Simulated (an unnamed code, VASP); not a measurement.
## TaC: VASP beside the unnamed code

One calculation is typed for both programs; each brings its own data sets. How far apart do they land? The cell is taken from a series of runs on this material, whose earlier steps may have relaxed, scaled, displaced or heated it; both programs get it as it stands.

Program: the unnamed code. Level of theory: plane waves, with VASP 6.6.1 beside it; PBE with D3(BJ). Results are calculated unless marked as measured.

## 1. The starting structure

Symmetry: Fm-3m, No. 225, cubic system. The conventional cell has a = 4.444 Å, b = 4.444 Å, c = 4.444 Å, α = 90.00°, β = 90.00°, γ = 90.00°. Ta has 6 C at 2.22 Å nearest. Nearest to C lie 6 Ta at 2.22 Å. Farther neighbours are not listed.

## 2. The unnamed code: relaxation of cell and atoms, PBE with D3(BJ)

The unnamed code runs on its default PAW (the set named soft_2) files.

The relaxed volume is the usual yardstick between codes: in a stiff, nearly cubic crystal its relative difference is about their pressure difference at one cell divided by the bulk modulus.

Contents of input.yaml:

```yaml
crystal:
  lattice:
    - [0.0, 2.2222137718, 2.2222137718]
    - [2.2222137718, 0.0, 2.2222137718]
    - [2.2222137718, 2.2222137718, 0.0]
  atoms:
    - { symbol: Ta, position: [0.0, 0.0, 0.0] }
    - { symbol: C, position: [0.5, 0.5, 0.5] }
kpoints:
  mp_grid: { grid: [16, 16, 16] }
hamiltonian:
  xc: pbe
  dispersion: d3bj
scf:
  occupations: { method: methfessel_paxton, width: 0.2 }
output:
  forces: true
  stress: true
  eigenvalues: true
relax:
  adjacent_minimum: "off"
  f_tol: 0.001
  max_steps: 60
  cell: { stress_tol: 0.01 }
```

Command:

```
$ dft run input.yaml --threads 4 --pin off --max-ram 8192MiB --backend cpu --events-out ev --progress --plain --runs-dir out
```

Numbers of over 12 decimals in the logs are rounded to 6 here.

The log of the run:

```text
Engine: dft, aarch64-unknown-linux-gnu
Pseudopotentials: kind: paw
Pseudopotential: Ta, paw, valence charge 13, recommended cutoff 420 eV (normal), Ta.paw
Pseudopotential: C, paw, valence charge 4, recommended cutoff 420 eV (normal), C.paw
Functional definition: PBE
  parameter kappa = 0.804
  parameter beta = 0.066725
  exchange = pbe_x(kappa = kappa, mu = beta*pi^2/3)
  correlation = pbe_c(beta = beta)
Crystal: 2 atoms, lattice volume = 21.948 Å³
Basis set: ecut = 420 eV, 411 PW (Γ), exchange–correlation on 48×48×48 points (8 copies of the dense FFT grid, shifted against one another)
Bands: 13, of which v1, the nominal top of the filled ones, is band 9 counted from 1 (8 counted from 0)
Symmetry: 48 space group operations
Space group: Fm-3m (ITA 225), of the structure as read, at distance tolerance 2.8e-5 Å
k-points: 145 of 4096
Non-local potential: Ta, projectors of the file, l = 0: 3, l = 1: 2, l = 2: 2, l = 3: 1
Non-local potential: C, projectors of the file, l = 0: 2, l = 1: 2, l = 2: 1
PAW form: soft (Blöchl's): semilocal exchange-correlation on the pseudo side does not see the compensation charge
PAW one-centre angular grid: Ta, 590 points (default); XC on 64 Gauss nodes
PAW one-centre angular grid: C, 110 points (default); XC on 64 Gauss nodes
Initial density: superposition of atomic densities (neutral atoms: chi_scale 0, normalization atom), corrected by the library's trained network
Initial wavefunctions: pseudopotential atomic-orbital guess
Functional: x = pbe(κ = 0.804, μ = 0.219515), c = pbe(β = 0.066725)
SCF iter   1: F=—  HF=-10185.306185 eV  |F-HF|=—  |Δ(HF+E_count)|=         —  Δρ=1.90e-3  dr2=5.51e-4  ethr=1.77e-3  ⟨swp⟩=5.3  Hψ=9428  notcnv=0
preconditioner: auto → none  [metal: Δε(μ)=0.052 eV  Ē_g=10.399 eV  σ=0.200 eV  W_gap=0.22  n_scr=8 (ndim 8)  ℏωp=23.8 eV  f_vac=0.000  D(μ)=0.30/eV (n_scr^D=0)  sad-step TF]
SCF iter   2: F=—  HF=-10185.306239 eV  |F-HF|=—  |Δ(HF+E_count)|=   5.39e-5  S|Δr|=    0.00e0  Δρ=1.30e-3  dr2=2.96e-4  ethr=3.24e-6  ⟨swp⟩=2.3  Hψ=3828  notcnv=0
SCF iter   3: F=—  HF=-10185.306286 eV  |F-HF|=—  |Δ(HF+E_count)|=   4.64e-5  S|Δr|=    0.00e0  Δρ=4.11e-4  dr2=1.64e-5  ethr=1.74e-6  ⟨swp⟩=2.0  Hψ=2463  notcnv=0
SCF iter   4: F=—  HF=-10185.306283 eV  |F-HF|=—  |Δ(HF+E_count)|=   3.10e-6  S|Δr|=    0.00e0  Δρ=1.25e-4  dr2=1.02e-6  ethr=9.64e-8  ⟨swp⟩=2.3  Hψ=3112  notcnv=0
SCF iter   5: F=-10185.306283 eV  HF=-10185.306283 eV  |F-HF|=3.76e-9  |Δ(HF+E_count)|=   1.30e-7  S|Δr|=    0.00e0  Δρ=9.49e-6  dr2=8.03e-9  ethr=5.88e-10  ⟨swp⟩=3.8  Hψ=8391  notcnv=0
SCF 1 converged in 5 iterations: F = -10185.306283 eV  dr2 = 8.03e-9
  greatest PAW one-centre occupation: 0.999 electrons in one spin orbital (limit 2), on the Ta atom at site 0 (counted from 0), in its partial waves of l = 0
relax step   1: F+E_penalty+E_count = -10185.30628268 eV  Δ(F+E_penalty+E_count) = +0.000e0 eV  max|allowed force component| = 3.977e-30 eV/Å  Δτ_max = 0.0000 Å  P = -0.024 GPa  Ω = 21.948 Å³  (5 SCF iters, dr2 threshold 1.00e-7 eV, accepted)
[...]
relax step   2: F+E_penalty+E_count = -10185.30628746 eV  Δ(F+E_penalty+E_count) = -4.782e-6 eV  max|allowed force component| = 3.287e-30 eV/Å  Δτ_max = 0.0000 Å  P = +0.013 GPa  Ω = 21.945 Å³  energy of the carried Pulay correction = +4.698e-6 eV  (3 SCF iters, dr2 threshold 1.44e-9 eV, accepted)
[...]
relax step   3: F+E_penalty+E_count = -10185.30628582 eV  Δ(F+E_penalty+E_count) = +1.638e-6 eV  max|allowed force component| = 4.010e-30 eV/Å  Δτ_max = 0.0000 Å  P = -0.000 GPa  Ω = 21.946 Å³  energy of the carried Pulay correction = +3.025e-6 eV  (3 SCF iters, dr2 threshold 4.41e-10 eV, accepted)
[...]
relax step   4: F+E_penalty+E_count = -10185.30627490 eV  Δ(F+E_penalty+E_count) = +1.092e-5 eV  max|allowed force component| = 3.320e-30 eV/Å  Δτ_max = 0.0000 Å  P = -0.000 GPa  Ω = 21.946 Å³  stress off target by 1.29e-4 GPa  SCF on the basis re-selected at this cell (its energy is not comparable with the rows above)  (4 SCF iters)
basis re-selected at this cell: Δ(F+E_penalty+E_count) = +1.092e-5 eV, ΔP = -0.000 GPa vs the last step (what re-selecting the basis moved, of the pressure what is left beyond the Pulay correction that the steps carried, after the strain that the cell walked since its last selection, with what the two solves' SCF thresholds leave and, on support functions, any second-order correction that the steps lacked; it is no m [...]
SCF converged after 4 iterations
Stability not checked: this state was not tested for a lower state beside it, because cold or Methfessel-Paxton smearing, or corrected tetrahedra, fill the levels in a way that the test cannot read (fill_not_monotonic; see scf.lower_state_search)
Free energy (F): -10185.306275 eV
Harris-Foulkes:  -10185.306275 eV  (|F-HF|=5.46e-12)
Internal energy: -10185.309345 eV  (E = F + TS)
E sigma→0 (E₀):  -10185.307043 eV
Entropy (-TS):   0.003071 eV (1.535 meV/atom)
Fermi energy:    20.161482 eV
--- Per-component energies (eV) ---
  E_band       = -61.653581
  E_kinetic    = 457.809614
  E_local      = -548.051684  (includes V_loc(G=0)·N_el)
  E_nonlocal   = 41.136141
  E_hartree    = 186.856208
  E_xc         = -268.402431
  E_vxc        = -266.141664  (∫ρ·V_xc dr)
  E_paw        = -8496.044634  (= ΣΔE_a)
  E_vpaw       = -120.118540  (= ΣTr[D̂ρ^β])
  E_aug_tail   = 0.000141  (compensation charges beyond the density's cutoff)
  E_ewald      = -1557.685692
  E_disp       = -0.927009  (pairwise vdW)
  E_smearing   = 0.003071  (= −TS)
  E_closure    = 0.000000  (closes the sum)
  Σ components = -10185.306275   (vs F -10185.306275, Δ=0.00e0)
--- Forces (eV/Å), atoms counted from 1 ---
  atom   1  Ta    -0.00000000    -0.00000000     0.00000000
  atom   2  C      0.00000000    -0.00000000     0.00000000
  max |Σ_I F_I| component: 3.88e-30 eV/Å
--- Stress (GPa, compression-positive) ---
       -0.000129      -0.000000      -0.000000
       -0.000000      -0.000129       0.000000
       -0.000000       0.000000      -0.000129
  P = ⅓ Tr σ = -0.0001 GPa (-0.001 kbar)
--- Band table (eV; the first three rows and the last of 145) ---
  k-point 0: bands = [... 5 lower, 18.8387, 18.8387, 18.8387, 19.6860, 19.6860, 19.6860, 20.8554, 20.8554]
  k-point 1: bands = [... 5 lower, 18.2301, 18.5768, 18.5768, 19.3328, 19.3328, 20.0576, 21.6906, 21.6906]
  k-point 2: bands = [... 5 lower, 17.1919, 17.6995, 17.6995, 19.5102, 19.5102, 20.4813, 23.0412, 23.0412]
  k-point 144: bands = [... 5 lower, 14.8583, 15.1612, 15.1612, 21.8084, 21.8084, 24.3500, 25.2280, 26.6514]
--- Relaxed structure (3 steps of the walk, 3 accepted, 1 SCFs on fresh bases) ---
  F+E_penalty+E_count = -10185.30627490 eV   max|allowed force component| = 3.320e-30 eV/Å   (the final SCF, on the basis selected at the relaxed cell)
  cell:  # Å, volume = 21.9461 Å³
    - [0.0, 2.222161, 2.222161]
    - [2.222161, 0, 2.222161]
    - [2.222161, 2.222161, 0]
  atoms:
    - { symbol: Ta, position: [0, 0, 0] }
    - { symbol: C, position: [0.5, 0.5, 0.5] }
```

Run time: 3 s. Hardware: 4 threads of Arm Neoverse V1, shared host; peak memory 0.29 GiB.

## 3. VASP: relaxation of cell and atoms, PBE with D3(BJ)

The same cell, functional, mesh and smearing now go to VASP, with its own data sets.

Lines of VASP's logs that name or quote its potential files are left out.

Contents of INCAR:

```
SYSTEM = TaC
PREC = Accurate
ENCUT = 600
EDIFF = 1E-07
NELM = 120
ISMEAR = 1
SIGMA = 0.2
LREAL = .FALSE.
ALGO = Normal
GGA = PE
IVDW = 12
NBANDS = 13
LASPH = .TRUE.
LORBIT = 11
LWAVE = .FALSE.
LCHARG = .FALSE.
ISIF = 3
IBRION = 2
NSW = 80
EDIFFG = -0.005
GGA_COMPAT = .FALSE.
NELMIN = 4
```

Contents of POSCAR:

```
TaC
1.0
    0.0000000000      2.2222140000      2.2222140000
    2.2222140000      0.0000000000      2.2222140000
    2.2222140000      2.2222140000      0.0000000000
Ta C
1 1
Direct
    0.0000000000      0.0000000000      0.0000000000
    0.5000000000      0.5000000000      0.5000000000
```

Contents of KPOINTS:

```
Automatic mesh
0
Gamma
16 16 16
0 0 0
```

PAW data sets: Ta_pv and C (PBE family, release 64).

Command:

```
$ mpirun -np 1 vasp_std
```

The log of the run:

```text
[banner, memory and clock lines left out]
running    1 mpi-ranks, on    1 nodes
 distrk:  each k-point on    1 cores,    1 groups
 distr:  one band on    1 cores,    1 groups

 POSCAR found type information on POSCAR TaC
 POSCAR found :  2 types and       2 ions
 LDA part: xc-table for (Slater+PW92), standard interpolation
 POSCAR, INCAR and KPOINTS ok, starting setup
 FFT: planning ... GRIDC
 FFT: planning ... GRID_SOFT
 FFT: planning ... GRID
 WAVECAR not read
 entering main loop
       N       E                     dE             d eps       ncg     rms          rms(c)
DAV:   1     0.888050837374E+02    0.88805E+02   -0.87180E+03  3770   0.126E+03
DAV:   2    -0.225588081127E+02   -0.11136E+03   -0.10610E+03  4565   0.318E+02
DAV:   3    -0.256465277143E+02   -0.30877E+01   -0.30464E+01  4546   0.474E+01
DAV:   4    -0.256694142907E+02   -0.22887E-01   -0.22876E-01  4213   0.430E+00
DAV:   5    -0.256695538609E+02   -0.13957E-03   -0.13957E-03  4590   0.324E-01    0.249E+01
DAV:   6    -0.222482130109E+02    0.34213E+01   -0.92642E+00  4327   0.271E+01    0.919E+00
DAV:   7    -0.222233913228E+02    0.24822E-01   -0.43928E-01  4310   0.518E+00    0.605E+00
DAV:   8    -0.222014722716E+02    0.21919E-01   -0.10734E-01  4435   0.257E+00    0.129E+00
DAV:   9    -0.221949422701E+02    0.65300E-02   -0.16205E-02  4340   0.830E-01    0.122E-01
DAV:  10    -0.221949783661E+02   -0.36096E-04   -0.78021E-04  4650   0.331E-01    0.416E-02
DAV:  11    -0.221949494444E+02    0.28922E-04   -0.56203E-05  4477   0.758E-02    0.916E-03
DAV:  12    -0.221949484771E+02    0.96730E-06   -0.77265E-06  4465   0.246E-02    0.301E-03
DAV:  13    -0.221949479689E+02    0.50822E-06   -0.14424E-07  3589   0.363E-03    0.303E-03
DAV:  14    -0.221949479590E+02    0.99062E-08   -0.87034E-08  2040   0.222E-03
   1 F= -.23121602E+02 E0= -.23122608E+02  d E =-.231216E+02
 curvature:   0.00 expect dE= 0.000E+00 dE for cont linesearch  0.000E+00
 trial: gam= 0.00000 g(F)=  0.340E-61 g(S)=  0.526E-03 ort = 0.000E+00 (trialstep = 0.100E+01)
 search vector abs. value=  0.526E-03
 bond charge predicted
       N       E                     dE             d eps       ncg     rms          rms(c)
DAV:   1    -0.222027974786E+02   -0.78495E-02   -0.74455E-02  3775   0.345E+00    0.561E-01
DAV:   2    -0.222010058599E+02    0.17916E-02   -0.23899E-03  4475   0.594E-01    0.196E-01
DAV:   3    -0.222005572791E+02    0.44858E-03   -0.77417E-04  4310   0.270E-01    0.369E-02
DAV:   4    -0.222005258364E+02    0.31443E-04   -0.81694E-05  4725   0.103E-01    0.284E-02
DAV:   5    -0.222005248123E+02    0.10241E-05   -0.52407E-06  5031   0.217E-02    0.349E-03
DAV:   6    -0.222005247453E+02    0.67061E-07   -0.28446E-07  4334   0.445E-03
   2 F= -.23121228E+02 E0= -.23122248E+02  d E =0.374811E-03
 trial-energy change:    0.000375  1 .order    0.000358   -0.000526    0.001242
 step:   0.2859(harm=  0.2976)  dis= 0.00000  next Energy=   -23.121677 (dE=-0.748E-04)
 bond charge predicted
       N       E                     dE             d eps       ncg     rms          rms(c)
DAV:   1    -0.221978731100E+02    0.26517E-02   -0.37822E-02  3775   0.245E+00    0.401E-01
DAV:   2    -0.221969631067E+02    0.91000E-03   -0.12085E-03  4475   0.424E-01    0.140E-01
DAV:   3    -0.221967371531E+02    0.22595E-03   -0.39806E-04  4300   0.196E-01    0.252E-02
DAV:   4    -0.221967251889E+02    0.11964E-04   -0.39600E-05  4730   0.715E-02    0.205E-02
DAV:   5    -0.221967283728E+02   -0.31839E-05   -0.25859E-06  5020   0.152E-02    0.240E-03
DAV:   6    -0.221967283360E+02    0.36787E-07   -0.12673E-07  3106   0.311E-03
   3 F= -.23121675E+02 E0= -.23122685E+02  d E =-.727235E-04
 curvature:  -0.15 expect dE=-0.435E-07 dE for cont linesearch -0.435E-07
 trial: gam=-0.02301 g(F)=  0.923E-61 g(S)=  0.292E-06 ort = 0.124E-04 (trialstep = 0.857E+00)
 search vector abs. value=  0.262E-09
 reached required accuracy - stopping structural energy minimisation
```

Parts of OUTCAR (step 3):

```text
ion  position               nearest neighbor table
   1  0.000  0.000  0.000-   2 2.22   2 2.22   2 2.22   2 2.22   2 2.22   2 2.22
   2  0.500  0.500  0.500-   1 2.22   1 2.22   1 2.22   1 2.22   1 2.22   1 2.22

  LATTYP: Found a face centered cubic cell.
 ALAT       =     4.4444280000

 Subroutine GETGRP returns: Found 48 space group operations
 (whereof 48 operations were pure point group operations)

The static configuration has the point symmetry O_h .

 Found    145 irreducible k-points:

   k-points           NKPTS =    145   k-points in BZ     NKDIM =    145   number of bands    NBANDS=     13

   dimension x,y,z NGX =    28 NGY =   28 NGZ =   28
   dimension x,y,z NGXF=    56 NGYF=   56 NGZF=   56

   ENCUT  =  600.0 eV  44.10 Ry    6.64 a.u.   6.28  6.28  6.28*2*pi/ulx,y,z

   NELECT =      15.0000    total number of electrons

 k-points in reciprocal lattice and weights: Automatic mesh
   0.00000000  0.00000000  0.00000000       0.000
   0.06250000  0.00000000  0.00000000       0.002
   0.12500000  0.00000000  0.00000000       0.002
   0.18750000  0.00000000  0.00000000       0.002
   0.25000000  0.00000000  0.00000000       0.002
   0.31250000  0.00000000  0.00000000       0.002
   0.37500000  0.00000000  0.00000000       0.002
   0.43750000  0.00000000  0.00000000       0.002
   0.50000000  0.00000000  0.00000000       0.001
[...]
-0.31250000  0.50000000  0.18750000       0.003
  -0.25000000  0.50000000  0.25000000       0.001

 Edisp (eV)   -0.92070

 average (electrostatic) potential at core
       1 -35.1857       2 -46.6362

 E-fermi :   8.4311

 k-point     1 :       0.0000    0.0000    0.0000
  band No.  band energies     occupation
    ...
      6       7.1076      2.00000
      7       7.1076      2.00000
      8       7.9693      2.00521
      9       7.9693      2.00521
     10       7.9693      2.00521
     11       9.1115     -0.00002
     12       9.1115     -0.00002
     13      15.0934      0.00000

 k-point     2 :       0.0625    0.0000    0.0000
  band No.  band energies     occupation
    ...
      6       6.8493      2.00000
      7       6.8493      2.00000
      8       7.6043      2.00000
      9       7.6043      2.00000
     10       8.3370      1.70665
     11       9.9561     -0.00000
     12       9.9561     -0.00000
     13      15.3107      0.00000

 k-point     3 :       0.1250    0.0000    0.0000
  band No.  band energies     occupation
    ...
      5       5.4658      2.00000
      6       5.9733      2.00000
      7       5.9733      2.00000
      8       7.7777      2.00004
      9       7.7777      2.00004
     10       8.7585     -0.04271
     11      11.3118     -0.00000
     12      11.3118     -0.00000
     13      15.8772      0.00000

 Edisp (eV)   -0.92495

  Total       0.00201     0.00201     0.00201     0.00000     0.00000     0.00000
  in kB       0.14646     0.14646     0.14646     0.00000     0.00000     0.00000
  external pressure =        0.15 kB  Pullay stress =        0.00 kB

  energy-cutoff  :      600.00
  volume of cell :       21.99
      direct lattice vectors                 reciprocal lattice vectors
     0.000000000  2.223521081  2.223521081    -0.224868567  0.224868567  0.224868567
     2.223521081  0.000000000  2.223521081     0.224868567 -0.224868567  0.224868567
     2.223521081  2.223521081  0.000000000     0.224868567  0.224868567 -0.224868567

 POSITION                                       TOTAL-FORCE (eV/Angst)
 -----------------------------------------------------------------------------------
      0.00000      0.00000      0.00000         0.000000     -0.000000     -0.000000
      2.22352      2.22352      2.22352        -0.000000      0.000000      0.000000
 -----------------------------------------------------------------------------------
    total drift:                                0.000000      0.000000      0.000000

  FREE ENERGIE OF THE ION-ELECTRON SYSTEM (eV)
  ---------------------------------------------------
  free  energy   TOTEN  =       -23.1216752058 eV

  energy  without entropy=      -23.1247037914  energy(sigma->0) =      -23.12268473

 reached required accuracy - stopping structural energy minimisation

 total charge
# of ion       s       p       d       tot
------------------------------------------
    1        0.303   6.277   2.395   8.975
    2        0.865   1.591   0.000   2.455
--------------------------------------------------
tot          1.168   7.868   2.395  11.430

[... 3 further parts left out ...]
```

CONTCAR:

```
TaC
   1.00000000000000
     0.0000000000000000    2.2235210807761501    2.2235210807761501
     2.2235210807761501    0.0000000000000000    2.2235210807761501
     2.2235210807761501    2.2235210807761501    0.0000000000000000
  Ta              C
     1     1
Direct
     0.0000000000000000    0.0000000000000000    0.0000000000000000
     0.5000000000000000    0.5000000000000000    0.5000000000000000
```

## 4. Side by side

Known differences besides the potentials themselves: the data sets hold 17 valence electrons in the unnamed code (on its default PAW (the set named soft_2) files) and 15 in VASP; the cutoff is 420 eV in the unnamed code and 600 eV in VASP; the unnamed code adds a Pulay correction to the stress that steers its cell, VASP none. Total energies have different zeros and are not compared.

The two programs side by side:

```csv
quantity,unnamed code,VASP,difference
volume (Å³),21.95,21.99,-0.18 %
"edge a after relaxation, in the typed setting (Å)",3.143,3.144,-0.06 %
```

## 5. Results

```yaml
difference_in_volume_relaxation_of_cell_and_atoms_pbe_with_d3_bj: -0.18 %
```

What this shows: The difference in volume is -0.18 % (relaxation of cell and atoms, PBE with D3(BJ)), within the 1.2 % picked in this series as the mark of a large difference, as far as the stopping tolerances let one tell. The data sets hold unlike numbers of valence electrons (17 in the unnamed code and 15 in VASP), so part of the differences may come from the potentials. How closely two codes agree says nothing of how well the functional describes the real material.

[Lines on the potential files, build, host, timing and source positions are cut from VASP's logs without a mark.]

[Logs are printed without paths, hosts, clocks, repeated set-up lines and the standing remarks that a program may print on its own settings, such as how far it seeks lower states.]

[Hosts, paths, dates, database ids (printed as entryN), source tags and the programs' standing remarks are cut or masked in the printed files.]

[VASP runs that did not converge can be left out without a line of their own.]
